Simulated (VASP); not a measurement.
# LuNi2B2C: structure and properties in VASP, part 2 of 3

Aim: relax LuNi2B2C, then compute properties on the relaxed cell. The start is a computed cell from the Materials Project.

VASP 6.6.1, plane waves and PAW; the level of theory is named at each step.

Still holding for the runs below: The data set Lu_3 holds the 4f electrons frozen in the core, so no f bands or f moments appear. This run allows spin, but its moments start at zero, where symmetry between the spins tends to hold them, although Ni can carry a moment. Its electron count is odd, so without a moment it is a metal by construction. A U on the itinerant d states of such a compound is hard to justify; it moves the bands at the Fermi level.

So far. Step 8 (Relaxing cell and atoms (optB86b-vdW + U)): It ends with a largest force of 0.007 eV/Å and a pressure of 0.05 GPa. Step 9 (Second relaxation): It ends with a largest force of 0.008 eV/Å and a pressure of 0.04 GPa. The volume moved by under 0.01 %: the run met its threshold at the first step.

## Step 10: Single point with fields (optB86b-vdW + U)

A single point on the relaxed cell gives a clean self-consistent state, with density, ELF and potential written out.

File INCAR:

```
SYSTEM = LuNi2B2C
PREC = Accurate
ENCUT = 520
EDIFF = 1E-06
NELM = 100
ISMEAR = 0
SIGMA = 0.05
LREAL = .FALSE.
ALGO = Normal
GGA = MK
AGGAC = 0
LUSE_VDW = .TRUE.
PARAM1 = 0.1234
PARAM2 = 1
LASPH = .TRUE.
NBANDS = 28
ISPIN = 2
MAGMOM = 0 0 0 0 0 -0
LDAU = .TRUE.
LDAUTYPE = 2
LDAUL = -1 2 -1 -1
LDAUU = 0 5 0 0
LDAUJ = 0 0 0 0
LDAUPRINT = 1
LMAXMIX = 4
LORBIT = 11
LWAVE = .FALSE.
LCHARG = .TRUE.
ISIF = 2
LELF = .TRUE.
LVHAR = .TRUE.
```

File POSCAR:

```
LuNi2B2C
1.0
    0.0000000000     -3.4727912731      0.0000000000
   -3.4727912731      0.0000000000      0.0000000000
    1.7363956365     -1.7363956365     -5.0069977375
Lu Ni B C
1 2 2 1
Direct
    0.0000000000      0.0000000000      0.0000000000
    0.7500000000      0.7500000000      0.5000000000
    0.2500000000      0.2500000000      0.5000000000
    0.3509008603      0.6490991397      0.2981982794
    0.6490991397      0.3509008603      0.7018017206
    0.5000000000      0.5000000000      0.0000000000
```

File KPOINTS:

```
Automatic mesh
0
Gamma
7 7 7
0 0 0
```

The projector-augmented-wave data sets are Lu_3, Ni, B and C (PBE family, release 64).

Run with:

```bash
$ mpirun -np 8 vasp_std
```

Run time: 33 s. Hardware: 8 MPI ranks of Intel Xeon 6975P-C (Granite Rapids), shared host; peak memory 1.9 GiB; 4.3 min of CPU time.

With spin, VASP writes an ELF for each channel.

Numbers from this step:

```yaml
scf_cycles: 17
bands: 32
pressure: 0.04335 GPa
```

Valence electrons inside each PAW sphere by angular momentum. Sphere charges, by row:

```tsv
atom	s (e)	p (e)	d (e)	tot (e)
Lu1	0.333	6.669	1.175	8.177
Ni2	0.547	0.635	8.749	9.931
Ni3	0.547	0.635	8.749	9.931
B4	0.71	1.239	0	1.949
B5	0.71	1.239	0	1.949
C6	0.884	1.681	0	2.565
```

Valence density in the ac plane of the conventional cell at fractional y = 0.000, with atoms of Lu and Ni and B and C within 0.2 Å of it. It is the smooth field of the valence electrons, not physical close to the nuclei.

Ten steps, logarithmic in the rise over the least value, from '_' (0 e/Å³) to '@' (12 e/Å³), each cell a mean:
```
##**++==::__________--==****
++++==::____________..--==++
......__________________....
________..::::--::....______
____..::--++######++::....__
....::--++%%@@@@@@##==::::..
--------++##@@@@%%**==------
----------==++**++==--------
--------::::......::::------
====--::....______..::--====
++++==--..________..::--==++
++++++--::..______..::==++++
++++==--::..______..::==++++
++++==::..________..::--==++
====--::......__....::----==
::------::::::--::::::------
--------==**######++--------
::::::--++%%@@@@@@##==--::::
......::==##@@@@%%**--::....
______..::==++**++--::..____
________............________
----::..______________..::--
****++--..__________::==++**
####**==::________..--++**##
```
Columns run along a (3.5 Å), rows up along c (10.0 Å), edges of the conventional cell, whose origin can differ from the input's. Atoms in or near the plane, at fractional coordinates: Lu at (0.00, 0.00), Ni at (0.50, 0.75), Ni at (0.50, 0.25), B at (0.00, 0.35), B at (0.00, 0.65), C at (0.00, 0.50).

ELF of down spins in the ac plane of the conventional cell at fractional y = 0.000, with atoms of Lu and Ni and B and C within 0.2 Å of it. It is the smooth field of the valence electrons, not physical close to the nuclei.

Ten even steps from '_' (0.01) to '@' (0.84), each cell a mean:
```
__..::::..__....____::--..__
::::::....__......__..::::--
............::::::..........
....::::::::::::::::::::::..
--::::::......__....::::::--
++==--::..__________::::--==
####**==::..______..--++**##
--==##**==::::..::--++##**--
..::++**==--::::::--++**==..
######**==::::..::--++**##%%
@@@@@@%%**--....::==**%%@@@@
..==##%%##==....::++%%%%**--
++**%%%%**--....::++##%%%%++
@@@@@@##++--....::--**%%@@@@
==++****==--::::::--++**++++
__::++**==--::::::--++**==..
++**##**==::..__..::==**##**
****++--::________..::==++**
==--::::..__________..::----
::::::::::::......::::::::::
......::::::::::::::::......
::::....................::::
..::--::..__......__..::::::
____::::..____..__..::--..__
```
Columns run along a (3.5 Å), rows up along c (10.0 Å), edges of the conventional cell, whose origin can differ from the input's. Atoms in or near the plane, at fractional coordinates: Lu at (0.00, 0.00), Ni at (0.50, 0.75), Ni at (0.50, 0.25), B at (0.00, 0.35), B at (0.00, 0.65), C at (0.00, 0.50).

Electrostatic potential energy in the ac plane of the conventional cell at fractional y = 0.000, with atoms of Lu and Ni and B and C within 0.2 Å of it. With pseudopotentials it is smooth inside the atoms' cores, unlike the true potential.

Ten even steps from '0' (-77 eV) to '9' (2 eV), each cell a mean:
```
77888999998877
88889999998888
88999999999998
99999999999999
99998643579999
99997200048999
78987310158988
76788876789867
97689999999768
66899999999976
56899999999976
74699999999845
54799999999854
67899999999987
76799999999866
97689999999768
66788643578876
99987200048999
99997310158999
99999876789999
99999999999999
88899999999888
78888999998888
77888999988877
```
Columns run along a (3.5 Å; values clipped at the 3rd and 97th percentile), rows up along c (10.0 Å), edges of the conventional cell, whose origin can differ from the input's. Atoms in or near the plane, at fractional coordinates: Lu at (0.00, 0.00), Ni at (0.50, 0.75), Ni at (0.50, 0.25), B at (0.00, 0.35), B at (0.00, 0.65), C at (0.00, 0.50).

In this run the pressure is 0.04 GPa, small enough to go on.

## Step 11: Band structure (optB86b-vdW + U)

Levels along the symmetry lines show where the bands peak and cross; KPOINTS_OPT computes them in the converged potential.

Edit INCAR of step 10 so:

```diff
@@ -15,3 +15,3 @@
 LASPH = .TRUE.
-NBANDS = 28
+NBANDS = 38
 ISPIN = 2
@@ -27,5 +27,3 @@
 LWAVE = .FALSE.
-LCHARG = .TRUE.
-ISIF = 2
-LELF = .TRUE.
-LVHAR = .TRUE.
+LCHARG = .FALSE.
+KPAR = 8
```

POSCAR is that of step 10.

KPOINTS is that of step 10.

File KPOINTS_OPT:

```
Line mode
16
Line-mode
Reciprocal
  0.00000000   0.00000000   0.00000000 GAMMA
  0.50000000  -0.50000000   0.50000000 X

  0.50000000  -0.50000000   0.50000000 X
  0.56013296  -0.43986704   0.50000000 Y

  0.56013296  -0.43986704   0.50000000 Y
  0.56013296   0.00000000   0.28006648 S

  0.56013296   0.00000000   0.28006648 S
  0.00000000   0.00000000   0.00000000 GAMMA

  0.00000000   0.00000000   0.00000000 GAMMA
  0.00000000   0.00000000  -0.50000000 Z

  0.00000000   0.00000000  -0.50000000 Z
  0.43986704   0.00000000  -0.28006648 S1

  0.43986704   0.00000000  -0.28006648 S1
  0.50000000   0.00000000   0.00000000 N

  0.50000000   0.00000000   0.00000000 N
  0.50000000  -0.50000000   0.25000000 P

  0.50000000  -0.50000000   0.25000000 P
  0.43986704  -0.43986704  -0.06013296 Y1

  0.43986704  -0.43986704  -0.06013296 Y1
  0.00000000   0.00000000  -0.50000000 Z

  0.50000000  -0.50000000   0.50000000 X
  0.50000000  -0.50000000   0.25000000 P
```

Run with:

```bash
$ mpirun -np 8 vasp_std
```

Run time: 90 s. Hardware: 8 MPI ranks; peak memory 5 GiB; 12 min of CPU time.

Spin-orbit coupling is off here; with elements this heavy it splits and shifts levels by tenths of an eV or more. The cell is typed on its shortest vectors, so the axes of tensors and the coordinates of k-points follow the printed cell and not the standard setting.

This step gave:

```yaml
scf_cycles: 16
bands: 38
fermi_energy: 7.308 eV
pressure: 0.1041 GPa
```

Both spin channels agree. Electronic bands along the path, in eV, zero at the Fermi level; # counts the bands kept:

```tsv
point	#13	#14	#15	#16	#17	#18	#19	#20
Γ	-1.26	-0.99	-0.79	-0.79	-0.33	1.04	4.18	4.48
0.47 of the way	-2.20	-2.19	-1.45	-0.28	0.68	3.30	4.35	4.89
X	-2.09	-2.09	-1.82	-1.47	-0.35	1.88	4.03	4.25
0.47 of the way	-2.18	-2.09	-1.71	-1.47	-0.30	1.88	3.73	4.51
Y	-2.34	-2.10	-1.48	-1.47	-0.13	1.89	3.26	4.89
0.47 of the way	-2.30	-2.04	-1.58	-0.21	1.13	1.95	2.53	5.46
S	-2.65	-2.36	-2.00	1.20	1.36	3.11	4.33	4.36
0.47 of the way	-2.30	-2.27	-2.25	0.97	1.13	2.44	3.90	4.44
Γ	-1.26	-0.99	-0.79	-0.79	-0.33	1.04	4.18	4.48
0.47 of the way	-1.68	-0.99	-0.13	0.02	0.47	0.47	4.16	4.45
Z	-1.74	-1.74	-0.99	0.39	2.59	2.59	2.93	2.93
0.53 of the way	-2.09	-1.62	-0.34	-0.02	1.93	1.94	3.00	3.23
S1	-2.65	-2.36	-2.00	1.20	1.36	3.11	4.33	4.36
0.53 of the way	-2.86	-2.42	-2.05	1.10	1.73	2.93	3.91	4.40
N	-2.95	-2.46	-2.03	1.08	1.85	2.89	3.74	4.49
0.53 of the way	-2.33	-2.05	-1.99	0.01	0.07	2.68	3.10	4.83
P	-2.53	-2.09	-2.09	-0.63	-0.63	2.67	2.67	4.39
0.53 of the way	-2.28	-2.09	-1.98	-1.06	-0.35	2.06	3.41	4.42
Y1	-2.34	-2.10	-1.48	-1.47	-0.13	1.89	3.26	4.89
0.53 of the way	-2.14	-1.38	-0.02	0.19	0.98	2.10	2.84	3.08
Z	-1.74	-1.74	-0.99	0.39	2.59	2.59	2.93	2.93
jump to X	-2.09	-2.09	-1.82	-1.47	-0.35	1.88	4.03	4.25
0.53 of the way	-2.23	-2.09	-2.09	-1.01	-0.42	2.11	3.45	4.32
P	-2.53	-2.09	-2.09	-0.63	-0.63	2.67	2.67	4.39
```

Of the projections kept (Lu, Ni, B, C), the largest for each band there; the rest of the weight can lie on other orbitals:

```tsv
point	#13	#14	#15	#16	#17	#18	#19	#20
Γ	C 0.45	Ni 1.00	Ni 0.55	Ni 0.55	Lu 0.94	Ni 0.38	Lu 0.72	Lu 0.99
X	Ni 1.00	Ni 1.00	Ni 0.55	Ni 0.76	Ni 0.86	Ni 0.64	Ni 0.35	Lu 0.55
Y	Ni 0.93	Ni 1.00	Ni 0.67	Ni 0.76	Ni 0.81	Ni 0.64	Ni 0.36	Lu 0.41
S	Ni 0.85	Ni 0.69	Ni 0.70	Ni 0.49	Ni 0.50	Ni 0.47	Lu 0.82	Lu 0.54
Γ	C 0.45	Ni 1.00	Ni 0.55	Ni 0.55	Lu 0.94	Ni 0.38	Lu 0.72	Lu 0.99
Z	Ni 0.77	Ni 0.77	Ni 1.00	Lu 0.69	Ni 0.49	Ni 0.49	Lu 0.41	Lu 0.41
```

There is no gap at this level.

## Step 12: Total and projected DOS (optB86b-vdW + U)

A density of states needs more k-points than a total energy; ISMEAR = -5 takes tetrahedra, and LORBIT projects the states on the PAW spheres. The mesh is finer than in the run before.

Edit INCAR of step 11 so:

```diff
@@ -5,3 +5,3 @@
 NELM = 100
-ISMEAR = 0
+ISMEAR = -5
 SIGMA = 0.05
@@ -29 +29,2 @@
 KPAR = 8
+NEDOS = 2001
```

POSCAR is that of step 11.

File KPOINTS:

```
Automatic mesh
0
Gamma
10 10 10
0 0 0
```

Run with:

```bash
$ mpirun -np 8 vasp_std
```

Elapsed: 84 s, on 8 MPI ranks; peak memory 5.6 GiB.

With tetrahedra the forces and stress of a metal are not exact derivatives of the energy.

Numbers from this step:

- SCF cycles: 17
- irreducible k-points: 102
- free energy (TOTEN): -25.50 eV
- Fermi energy: 7.384 eV
- pressure: 0.07958 GPa
- DOS at the Fermi level: 1.637 states/eV/cell

The density of states has structure finer than the step of the table below, so its rows give means over 1 eV, whole bins alone (the curve runs from -12.0 to 6.15 eV). Peaks (eV: height): total -3.6: 9.80, -3.4: 9.64, -2.6: 10.0, -2.2: 10.3; Ni d -3.6: 7.60, -3.4: 7.62, -2.6: 8.33, -2.2: 8.30; Lu d -5.1: 0.412, 0.3: 0.434, 2.7: 0.595, 5.3: 1.89; B p -6.3: 0.616, -5.5: 1.18, -5.1: 1.03, -4.4: 0.776; Ni p -5.5: 0.498, 0.2: 0.349, 0.8: 0.364, 2.7: 0.322.

States under -12.0 eV and over 6.2 eV are left out; both spin channels agree and are summed. Table of density of states by energy, zero at the Fermi level; means over each step; 7 of 11 lines; values in states/eV/cell:

```tsv
energy (eV)	total	Ni d	Lu d	B p	Ni p	C p	Lu p
-11	0.00959	1.5e-4	4.9e-5	4.3e-5	6.6e-5	7.3e-4	5.4e-4
-10	0.801	0.0302	0.0206	0.0161	0.0311	0.0900	0.0216
-9	1.22	0.0923	0.0338	0.0428	0.0687	0.187	0.00963
-8	0.422	0.0496	0.0103	0.0616	0.0207	0.0195	0.00216
-7	1.42	0.267	0.0289	0.211	0.0838	0.0925	0.0248
-6	3.10	1.08	0.0715	0.488	0.154	0.220	0.0833
-5	3.62	1.56	0.146	0.578	0.153	0.301	0.157
-4	6.25	4.27	0.180	0.478	0.231	0.161	0.108
-3	6.48	5.21	0.118	0.191	0.174	0.140	0.0732
-2	5.79	4.12	0.260	0.112	0.151	0.384	0.129
-1	1.21	0.489	0.146	0.0937	0.131	0.0701	0.0271
0	1.95	0.744	0.297	0.200	0.201	0.0592	0.0233
1	1.82	0.468	0.327	0.223	0.231	0.0961	0.0374
2	1.19	0.241	0.255	0.131	0.103	0.0954	0.0108
3	1.99	0.384	0.416	0.272	0.196	0.146	0.0192
4	1.86	0.298	0.721	0.199	0.105	0.0624	0.0207
5	3.61	0.437	1.73	0.333	0.112	0.0893	0.0576
```

The finer mesh and the other smearing move the Fermi level by +0.08 eV from the 7×7×7 run, one measure of the sampling error in the zero of the bands above. Of the states within 0.3 eV of the Fermi level, the largest shares in the PAW spheres are Ni d 39 %, Lu d 15 % and B p 10 %. The rest lies in smaller channels or between the spheres.

## Step 13: Field gradients at the nuclei (optB86b-vdW + U)

Field gradients probe how far the charge around each nucleus departs from cubic symmetry; LASPH keeps the non-spherical terms inside the spheres.

Edit INCAR of step 12 so:

```diff
@@ -3,5 +3,5 @@
 ENCUT = 520
-EDIFF = 1E-06
+EDIFF = 1E-07
 NELM = 100
-ISMEAR = -5
+ISMEAR = 0
 SIGMA = 0.05
@@ -15,3 +15,3 @@
 LASPH = .TRUE.
-NBANDS = 38
+NBANDS = 28
 ISPIN = 2
@@ -29,2 +29,2 @@
 KPAR = 8
-NEDOS = 2001
+LEFG = .TRUE.
```

POSCAR is that of step 12.

File KPOINTS:

```
Automatic mesh
0
Gamma
7 7 7
0 0 0
```

Run with:

```bash
$ mpirun -np 8 vasp_std
```

Run time: 53 s. Hardware: 8 MPI ranks; peak memory 4.1 GiB; 6.9 min of CPU time.

This step gave:

```
SCF cycles           : 18
bands                : 28
irreducible k-points : 40
free energy (TOTEN)  : -25.52 eV
Fermi energy         : 7.309 eV
pressure             : 0.03548 GPa
```

Electric field gradients, by row:

```tsv
atom	Vxx (V/Å²)	Vyy (V/Å²)	Vzz (V/Å²)	asymmetry
Lu1	-63.85	-63.85	127.7	0
Ni2	-21.12	-21.12	42.24	0
Ni3	-21.12	-21.12	42.24	0
B4	7.392	7.392	-14.79	0
B5	7.392	7.392	-14.79	0
C6	11.13	11.13	-22.25	0
```

The largest gradient, 127.69 V/Å², sits on Lu1; times the quadrupole moment of a nucleus that has one, it gives the coupling that NMR and NQR see.

## Step 14: Volume scan with optB86b-vdW + U

An equation of state needs energies on both sides of the minimum, all on one mesh and cutoff.

Edit INCAR of step 13 so:

```diff
@@ -3,3 +3,3 @@
 ENCUT = 520
-EDIFF = 1E-07
+EDIFF = 1E-06
 NELM = 100
@@ -29,2 +29,2 @@
 KPAR = 8
-LEFG = .TRUE.
+ISIF = 2
```

Edit POSCAR of step 13 so:

```diff
@@ -2,5 +2,5 @@
 1.0
-    0.0000000000     -3.4727912731      0.0000000000
-   -3.4727912731      0.0000000000      0.0000000000
-    1.7363956365     -1.7363956365     -5.0069977375
+    0.0000000000     -3.4018980896      0.0000000000
+   -3.4018980896      0.0000000000      0.0000000000
+    1.7009490447     -1.7009490447     -4.9047854300
 Lu Ni B C
```

KPOINTS is that of step 13.

Run with:

```bash
$ mpirun -np 8 vasp_std
```

It took 48 s on 8 MPI ranks; peak memory 4 GiB.

The scan keeps the cell's shape and the fractional positions fixed.

Numbers from this step:

```yaml
scf_cycles: 16
free_energy_toten: -25.36 eV
energy_at_zero_smearing: -25.36 eV
fermi_energy: 7.935 eV
pressure: 14.68 GPa
```

Force by atom:

```tsv
atom	x (eV/Å)	y (eV/Å)	z (eV/Å)	size
Lu1	0.000	0.000	0.000	0.000
Ni2	0.000	0.000	0.000	0.000
Ni3	0.000	0.000	0.000	0.000
B4	0.000	0.000	-0.351	0.351
B5	0.000	0.000	0.351	0.351
C6	0.000	0.000	0.000	0.000
```

The pressure here is 14.68 GPa.

## Step 15: Volume scan with optB86b-vdW + U (run 2)

INCAR is that of step 14.

Edit POSCAR of step 14 so:

```diff
@@ -2,5 +2,5 @@
 1.0
-    0.0000000000     -3.4018980896      0.0000000000
-   -3.4018980896      0.0000000000      0.0000000000
-    1.7009490447     -1.7009490447     -4.9047854300
+    0.0000000000     -3.4258559077      0.0000000000
+   -3.4258559077      0.0000000000      0.0000000000
+    1.7129279538     -1.7129279538     -4.9393273105
 Lu Ni B C
```

KPOINTS is that of step 14.

Run with:

```bash
$ mpirun -np 8 vasp_std
```

Wall time 52 s (8 MPI ranks); peak memory 4.1 GiB; 6.8 min of CPU time.

Numbers from this step:

```
SCF cycles              : 17
free energy (TOTEN)     : -25.45 eV
energy at zero smearing : -25.45 eV
Fermi energy            : 7.718 eV
pressure                : 9.251 GPa
```

Force by atom:

```tsv
atom	x (eV/Å)	y (eV/Å)	z (eV/Å)	size
Lu1	0.000	0.000	0.000	0.000
Ni2	0.000	0.000	0.000	0.000
Ni3	0.000	0.000	0.000	0.000
B4	0.000	0.000	-0.231	0.231
B5	0.000	0.000	0.231	0.231
C6	0.000	0.000	0.000	0.000
```

The pressure falls from 14.68 to 9.25 GPa.

The run ends at a pressure of 9.25 GPa, with forces up to 0.23 eV/Å.

## Step 16: Volume scan with optB86b-vdW + U (run 3)

INCAR is that of step 15.

Edit POSCAR of step 15 so:

```diff
@@ -2,5 +2,5 @@
 1.0
-    0.0000000000     -3.4258559077      0.0000000000
-   -3.4258559077      0.0000000000      0.0000000000
-    1.7129279538     -1.7129279538     -4.9393273105
+    0.0000000000     -3.4494832468      0.0000000000
+   -3.4494832468      0.0000000000      0.0000000000
+    1.7247416234     -1.7247416234     -4.9733927133
 Lu Ni B C
```

KPOINTS is that of step 15.

Run with:

```bash
$ mpirun -np 8 vasp_std
```

Run time: 60 s. Hardware: 8 MPI ranks; peak memory 4.1 GiB.

The pressure falls from 9.25 to 4.42 GPa.

The run ends at a pressure of 4.42 GPa, with forces up to 0.12 eV/Å.

## Step 17: Volume scan with optB86b-vdW + U (run 4)

INCAR is that of step 16.

Edit POSCAR of step 16 so:

```diff
@@ -2,5 +2,5 @@
 1.0
-    0.0000000000     -3.4494832468      0.0000000000
-   -3.4494832468      0.0000000000      0.0000000000
-    1.7247416234     -1.7247416234     -4.9733927133
+    0.0000000000     -3.4727912731      0.0000000000
+   -3.4727912731      0.0000000000      0.0000000000
+    1.7363956365     -1.7363956365     -5.0069977375
 Lu Ni B C
```

KPOINTS is that of step 16.

Run with:

```bash
$ mpirun -np 8 vasp_std
```

Run time: 54 s. Hardware: 8 MPI ranks; peak memory 4.1 GiB; 7 min of CPU time.

The pressure falls from 4.42 to 0.04 GPa.

The run ends at a pressure of 0.04 GPa, with forces up to 0.0081 eV/Å.

[end of part 2 of 3]

[Lines on the potential files, build, host, timing and source positions are cut from VASP's logs without a mark.]

[Logs are printed without paths, hosts, clocks, repeated set-up lines and the standing remarks that a program may print on its own settings, such as how far it seeks lower states.]

[Hosts, paths, dates, database ids (printed as entryN), source tags and the programs' standing remarks are cut or masked in the printed files.]

[A measured line is paired with the nearest computed mode of its activity, which favours agreement.]

[In band tables of VASP the shares of atoms and orbitals are scaled to a sum of 1 inside the atoms' spheres.]
